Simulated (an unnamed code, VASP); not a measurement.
# BaTiO3: VASP beside the unnamed code

Aim: how closely do two programs agree when they are given the same cell, functional and k mesh? The cell is taken from a series of runs on this material, whose earlier steps may have relaxed, scaled, displaced or heated it; both programs get it as it stands.

Method: plane waves, with VASP 6.6.1 beside it; PBEsol, in the unnamed code.

## 1. Set-up

It takes space group Pm-3m (No. 221, cubic). Conventional cell: a = 3.848 Å, b = 3.848 Å, c = 3.848 Å, α = 90.00°, β = 90.00°, γ = 90.00°. O has 2 Ti at 1.92 Å and 4 Ba at 2.72 Å nearest. Ti has 6 O at 1.92 Å nearest. Nearest to Ba lie 12 O at 2.72 Å. Farther neighbours and most contacts between anions are not listed.

## 2. The unnamed code: zone-centre phonons, PBEsol

The unnamed code runs on its PAW soft_1 files.

Second derivatives magnify differences that forces hide, and they need a tight electronic threshold.

input.yaml reads:

```yaml
crystal:
  lattice:
    - [3.8477727849, 0.0, 0.0]
    - [0.0, 3.8477727849, 0.0]
    - [0.0, 0.0, 3.8477652588]
  atoms:
    - { symbol: O, position: [0.5, 0.5, 0.008585446] }
    - { symbol: O, position: [0.5, 0.0, 0.5085917679] }
    - { symbol: O, position: [0.0, 0.5, 0.5085917679] }
    - { symbol: Ti, position: [0.5, 0.5, 0.5086229126] }
    - { symbol: Ba, position: [0.0, 0.0, 0.0086081056] }
kpoints:
  mp_grid: { grid: [8, 8, 8] }
hamiltonian:
  xc: pbesol
  pseudopotentials: { kind: paw, paw: { folder: soft_1 }, xc_functional: pbe }
scf:
  occupations: { method: fixed }
output:
  eigenvalues: true
phonons:
  method: dfpt
  dielectric: true
  rigid_motions: translations
```

Run with:

```sh
$ dft run input.yaml --threads 4 --pin off --max-ram 16384MiB --backend cpu --events-out ev --progress --plain --runs-dir out
```

Numbers of over 12 decimals in the logs are rounded to 6 here.

The program printed:

```text
Engine: dft, aarch64-unknown-linux-gnu
Pseudopotentials: kind: paw
Pseudopotential: O, paw, valence charge 6, recommended cutoff 420 eV (normal), soft_1/O.paw
Pseudopotential: Ti, paw, valence charge 12, recommended cutoff 420 eV (normal), soft_1/Ti.paw
Pseudopotential: Ba, paw, valence charge 10, recommended cutoff 420 eV (normal), soft_1/Ba.paw
Functional definition: PBEsol
  exchange = pbesol_x
  correlation = pbesol_c
Crystal: 5 atoms, lattice volume = 56.968 Å³
Basis set: ecut = 420 eV, 1141 PW (Γ), exchange–correlation on 54×54×54 points (8 copies of the dense FFT grid, shifted against one another)
Bands: 25, of which v1, the nominal top of the filled ones, is band 20 counted from 1 (19 counted from 0)
Symmetry: 8 space group operations
k-points: 260 of 512 (irreducible under 1 space group operation, time reversal used)
Non-local potential: O, projectors of the file, l = 0: 2, l = 1: 2, l = 2: 1
Non-local potential: Ti, projectors of the file, l = 0: 3, l = 1: 2, l = 2: 3, l = 3: 1
Non-local potential: Ba, projectors of the file, l = 0: 3, l = 1: 2, l = 2: 2, l = 3: 2
PAW form: soft (Blöchl's): semilocal exchange-correlation on the pseudo side does not see the compensation charge
PAW frozen core: O, regenerated for the run's functional, and the local potential with it (the file was generated under x = pbe(κ = 0.804, μ = 0.219515), c = pbe(β = 0.066725))
PAW frozen core: Ti, regenerated for the run's functional, and the local potential with it (the file was generated under x = pbe(κ = 0.804, μ = 0.219515), c = pbe(β = 0.066725))
PAW frozen core: Ba, regenerated for the run's functional, and the local potential with it (the file was generated under x = pbe(κ = 0.804, μ = 0.219515), c = pbe(β = 0.066725))
PAW one-centre angular grid: O, 110 points (default); XC on 64 Gauss nodes
PAW one-centre angular grid: Ti, 590 points (default); XC on 64 Gauss nodes
PAW one-centre angular grid: Ba, 194 points (default); XC on 64 Gauss nodes
Initial density: superposition of atomic densities (chi_scale 0.1, normalization cell, long waves kept (reshape's long-wave potential 0.00 eV rms))
Initial wavefunctions: pseudopotential atomic-orbital guess
Functional: x = pbesol(κ = 0.804, μ = 0.123457), c = pbesol(β = 0.046)
SCF iter   1: F=—  HF=-10027.589254 eV  |F-HF|=—  |Δ(HF+E_count)|=         —  Δρ=5.23e-2  dr2=1.70e0  ethr=3.10e-3  ⟨swp⟩=4.8  Hψ=25245  notcnv=0  defer=530
preconditioner: auto → Resta (q_TF=auto, 2.572 Å⁻¹)  ε∞=5.3  [insulator: Δε(μ)=2.448 eV  Ē_g=13.391 eV  n_scr=18 (ndim 8)  ℏωp=27.8 eV  f_vac=0.000  ε∞_Penn≈5.3]
SCF iter   2: F=—  HF=-10027.331007 eV  |F-HF|=—  |Δ(HF+E_count)|=   2.58e-1  Δρ=2.49e-2  dr2=3.71e-1  ethr=3.10e-3  ⟨swp⟩=2.9  Hψ=13293  notcnv=0  defer=289
SCF iter   3: F=—  HF=-10027.291058 eV  |F-HF|=—  |Δ(HF+E_count)|=   3.99e-2  Δρ=8.56e-3  dr2=4.63e-2  ethr=9.28e-4  ⟨swp⟩=2.0  Hψ=11168  notcnv=0  defer=533
SCF iter   4: F=—  HF=-10027.291472 eV  |F-HF|=—  |Δ(HF+E_count)|=   4.13e-4  Δρ=7.74e-3  dr2=3.10e-2  ethr=1.16e-4  ⟨swp⟩=2.2  Hψ=11112  notcnv=0  defer=632
SCF iter   5: F=—  HF=-10027.286367 eV  |F-HF|=—  |Δ(HF+E_count)|=   5.10e-3  Δρ=1.12e-3  dr2=3.81e-4  ethr=7.75e-5  ⟨swp⟩=2.1  Hψ=9643  notcnv=0  defer=655
SCF iter   6: F=—  HF=-10027.286654 eV  |F-HF|=—  |Δ(HF+E_count)|=   2.87e-4  Δρ=1.83e-4  dr2=1.61e-5  ethr=9.51e-7  ⟨swp⟩=2.0  Hψ=10057  notcnv=0  defer=762
SCF iter   7: F=—  HF=-10027.286657 eV  |F-HF|=—  |Δ(HF+E_count)|=   2.24e-6  Δρ=7.09e-5  dr2=2.67e-6  ethr=4.01e-8  ⟨swp⟩=2.2  Hψ=10233  notcnv=0  defer=264
SCF iter   8: F=—  HF=-10027.286656 eV  |F-HF|=—  |Δ(HF+E_count)|=   1.07e-7  Δρ=4.17e-5  dr2=8.06e-7  ethr=6.68e-9  ⟨swp⟩=2.0  Hψ=10034  notcnv=0  defer=264
SCF iter   9: F=—  HF=-10027.286656 eV  |F-HF|=—  |Δ(HF+E_count)|=   1.49e-7  Δρ=4.97e-6  dr2=1.26e-8  ethr=2.01e-9  ⟨swp⟩=2.0  Hψ=8833  notcnv=0  defer=264
SCF iter  10: F=—  HF=-10027.286656 eV  |F-HF|=—  |Δ(HF+E_count)|=   6.00e-9  Δρ=9.78e-7  dr2=5.38e-10  ethr=3.14e-11  ⟨swp⟩=2.6  Hψ=10457  notcnv=0  defer=264
SCF iter  11: F=-10027.286656 eV  HF=-10027.286656 eV  |F-HF|=2.73e-11  |Δ(HF+E_count)|=  7.64e-11  Δρ=2.49e-7  dr2=3.58e-11  ethr=1.00e-12  ⟨swp⟩=12.1  Hψ=41525  notcnv=0
SCF 1 converged in 11 iterations: F = -10027.286656 eV  dr2 = 3.58e-11
  greatest PAW one-centre occupation: 0.998 electrons in one spin orbital (limit 2), on the Ti atom at site 3 (counted from 0), in its partial waves of l = 0
DFPT response loops at Γ: preconditioner auto → none (the input reference at scf.mixing.eps_inf says where Resta's filter doesn't serve); β = 0.50; Broyden in place of MSR1
── the response to a field inside a basis, on 8×8×8 k-points: an SCF that follows is theirs, and a resumed run solves both again ──
Bands: 21, of which v1, the nominal top of the filled ones, is band 20 counted from 1 (19 counted from 0)
k-points: 40 of 512 (time reversal used)
Initial density: handed on by an earlier stage of this run
Initial wavefunctions: pseudopotential atomic-orbital guess (no wavefunctions were taken with the density)
Eigensolver: Dense (40 Hₖ)
SCF iter   1: F=—  HF=-10027.279211 eV  |F-HF|=—  |Δ(HF+E_count)|=         —  Δρ=3.34e-4  dr2=1.23e-5  ethr=1.00e-1
preconditioner: auto → Resta (q_TF=auto, 2.572 Å⁻¹)  ε∞=7.4  [insulator: Δε(μ)=2.242 eV  Ē_g=11.035 eV  n_scr=18 (ndim 8)  ℏωp=27.8 eV  f_vac=0.000  ε∞_Penn≈7.4]
SCF iter   2: F=—  HF=-10027.279213 eV  |F-HF|=—  |Δ(HF+E_count)|=   1.72e-6  Δρ=1.56e-4  dr2=5.78e-6  ethr=3.08e-8
SCF iter   3: F=—  HF=-10027.279214 eV  |F-HF|=—  |Δ(HF+E_count)|=   6.60e-7  Δρ=7.50e-5  dr2=7.89e-7  ethr=1.44e-8
SCF iter   4: F=-10027.279214 eV  HF=-10027.279214 eV  |F-HF|=1.16e-8  |Δ(HF+E_count)|=   1.41e-7  Δρ=9.15e-6  dr2=3.89e-8  ethr=1.97e-9
SCF 1 converged in 4 iterations: F = -10027.279214 eV  dr2 = 3.89e-8
DFPT response loops at Γ: mixed as the last ones told, above
SCF converged after 11 iterations
Free energy (F): -10027.286656 eV
Harris-Foulkes:  -10027.286656 eV  (|F-HF|=2.73e-11)
Internal energy: -10027.286656 eV  (E = F + TS)
E sigma→0 (E₀):  -10027.286656 eV
Fermi energy:    11.945486 eV
--- Per-component energies (eV) ---
  E_band       = -72.817638
  E_kinetic    = 957.728532
  E_local      = -2026.993394  (includes V_loc(G=0)·N_el)
  E_nonlocal   = 313.038801
  E_hartree    = 791.350267
  E_xc         = -531.063351
  E_vxc        = -554.947673  (∫ρ·V_xc dr)
  E_paw        = -6597.440533  (= ΣΔE_a)
  E_vpaw       = -344.346776  (= ΣTr[D̂ρ^β])
  E_aug_tail   = 0.002292  (compensation charges beyond the density's cutoff)
  E_ewald      = -2934.305955
  E_core_change = 0.396686  (= ΣΔE_core)
  E_smearing   = -0.000000  (= −TS)
  E_closure    = -0.000000  (closes the sum)
  Σ components = -10027.286656   (vs F -10027.286656, Δ=0.00e0)
--- Band table (eV; the first three rows and the last of 260) ---
  k-point 0: bands = [... 16 lower, 10.5473, 11.9455, 11.9455, 11.9455, 13.8915, 13.8915, 13.8915, 16.7282, ... 1 higher]
  k-point 1: bands = [... 16 lower, 10.3847, 11.4987, 11.8067, 11.8067, 13.9161, 14.2819, 14.2819, 16.7633, ... 1 higher]
  k-point 2: bands = [... 16 lower, 10.0925, 10.6931, 11.5464, 11.5464, 13.9772, 15.0745, 15.0745, 16.7860, ... 1 higher]
  k-point 259: bands = [... 16 lower, 9.6864, 11.8835, 11.8835, 11.8835, 16.9062, 16.9062, 16.9062, 19.2290, ... 1 higher]
--- Phonons (Γ-DFPT): 9 representative perturbations + reference, on 260 of 512 k-points (Σ response iterations 29) ---
  k mesh reduced under 1 symmetry operation, with k and −k counted as one. Each operation leaves every solved perturbation unchanged. A smaller set is not considered because the run solves the response to a homogeneous field
  ASR residual: 2.739e-4 → 0.000e0 eV/Å²; symmetrization residual: 1.899e-5 eV/Å²
  ASR residual per site (eV/Å²): 8.65e-5 2.74e-4 2.74e-4 1.14e-4 3.75e-5
  Γ frequencies (cm⁻¹): 0.00 0.00 0.00 160.46 160.46 160.47 210.90 210.90 210.90 291.22 291.22 291.22 549.74 549.74 549.75
  ε∞ (high-frequency dielectric tensor):
        6.624764     0.000000    -0.000000
        0.000000     6.624764     0.000000
       -0.000000     0.000000     6.624642
  ε⁰ (static dielectric tensor: ions relaxed, cell fixed):
      109.908678    -0.000000    -0.000000
       -0.000000   109.908678     0.000000
       -0.000000     0.000000   109.898765
  ε⁰ − ε∞ (ionic part):
      103.283914    -0.000000    -0.000000
       -0.000000   103.283914     0.000000
       -0.000000     0.000000   103.274123
  softest optical mode at Γ: 160.46 cm⁻¹; the repairs (sum rule, projections) moved no ω² at Γ by more than (3.08 cm⁻¹)²
  Born effective charges Z* (e; rows j = field, columns β = displacement):
    site 0:
        -2.21164    0.00000    0.00000
         0.00000   -2.21164    0.00000
        -0.00000    0.00000   -5.71185
    site 1:
        -2.21138    0.00000    0.00000
         0.00000   -5.71181    0.00000
         0.00000    0.00000   -2.21164
    site 2:
        -5.71181    0.00000    0.00000
         0.00000   -2.21138    0.00000
         0.00000    0.00000   -2.21164
    site 3:
         7.28179    0.00000   -0.00000
         0.00000    7.28179    0.00000
        -0.00000    0.00000    7.28152
    site 4:
         2.85305    0.00000   -0.00000
         0.00000    2.85305    0.00000
        -0.00000    0.00000    2.85361
  Z* charge neutrality: 1.584e-3 e pre-enforcement
  solved inside a basis spanned on kpoints, on 8×8×8 k-points, its susceptibility summed on 12×12×12: ε∞ is read to err by 1.9e-2, Z* by 3.1e-2 e (field_mesh: kpoints solves on kpoints); Z* is corrected for what the basis lacks
  optical modes at Γ without the LO–TO term, one row a degenerate level:
      ω (cm⁻¹)  modes    IR ((D/Å)²/amu)
[...]
optical modes at Γ + LO–TO along q̂ = [1.0000, 0.0000, 0.0000]:
      ω (cm⁻¹)  modes    IR ((D/Å)²/amu)
[...]
optical modes at Γ + LO–TO along q̂ = [0.0000, 1.0000, 0.0000]:
      ω (cm⁻¹)  modes    IR ((D/Å)²/amu)
[...]
optical modes at Γ + LO–TO along q̂ = [0.0000, 0.0000, 1.0000]:
      ω (cm⁻¹)  modes    IR ((D/Å)²/amu)
        160.46      2           132.3570
        206.92      1             0.0129
        210.90      2            12.0904
        291.22      2             0.0000
        291.22      1             0.0000
        470.38      1             7.2093
        549.74      2            31.7017
        778.55      1            80.8531
```

The job ended after 2.5 min (4 threads of Arm Neoverse V1, shared host; peak memory 1.8 GiB).

[end of part 1 of 3]

[Lines on the potential files, build, host, timing and source positions are cut from VASP's logs without a mark.]

[Logs are printed without paths, hosts, clocks, repeated set-up lines and the standing remarks that a program may print on its own settings, such as how far it seeks lower states.]

[Hosts, paths, dates, database ids (printed as entryN), source tags and the programs' standing remarks are cut or masked in the printed files.]

[VASP runs that did not converge can be left out without a line of their own.]
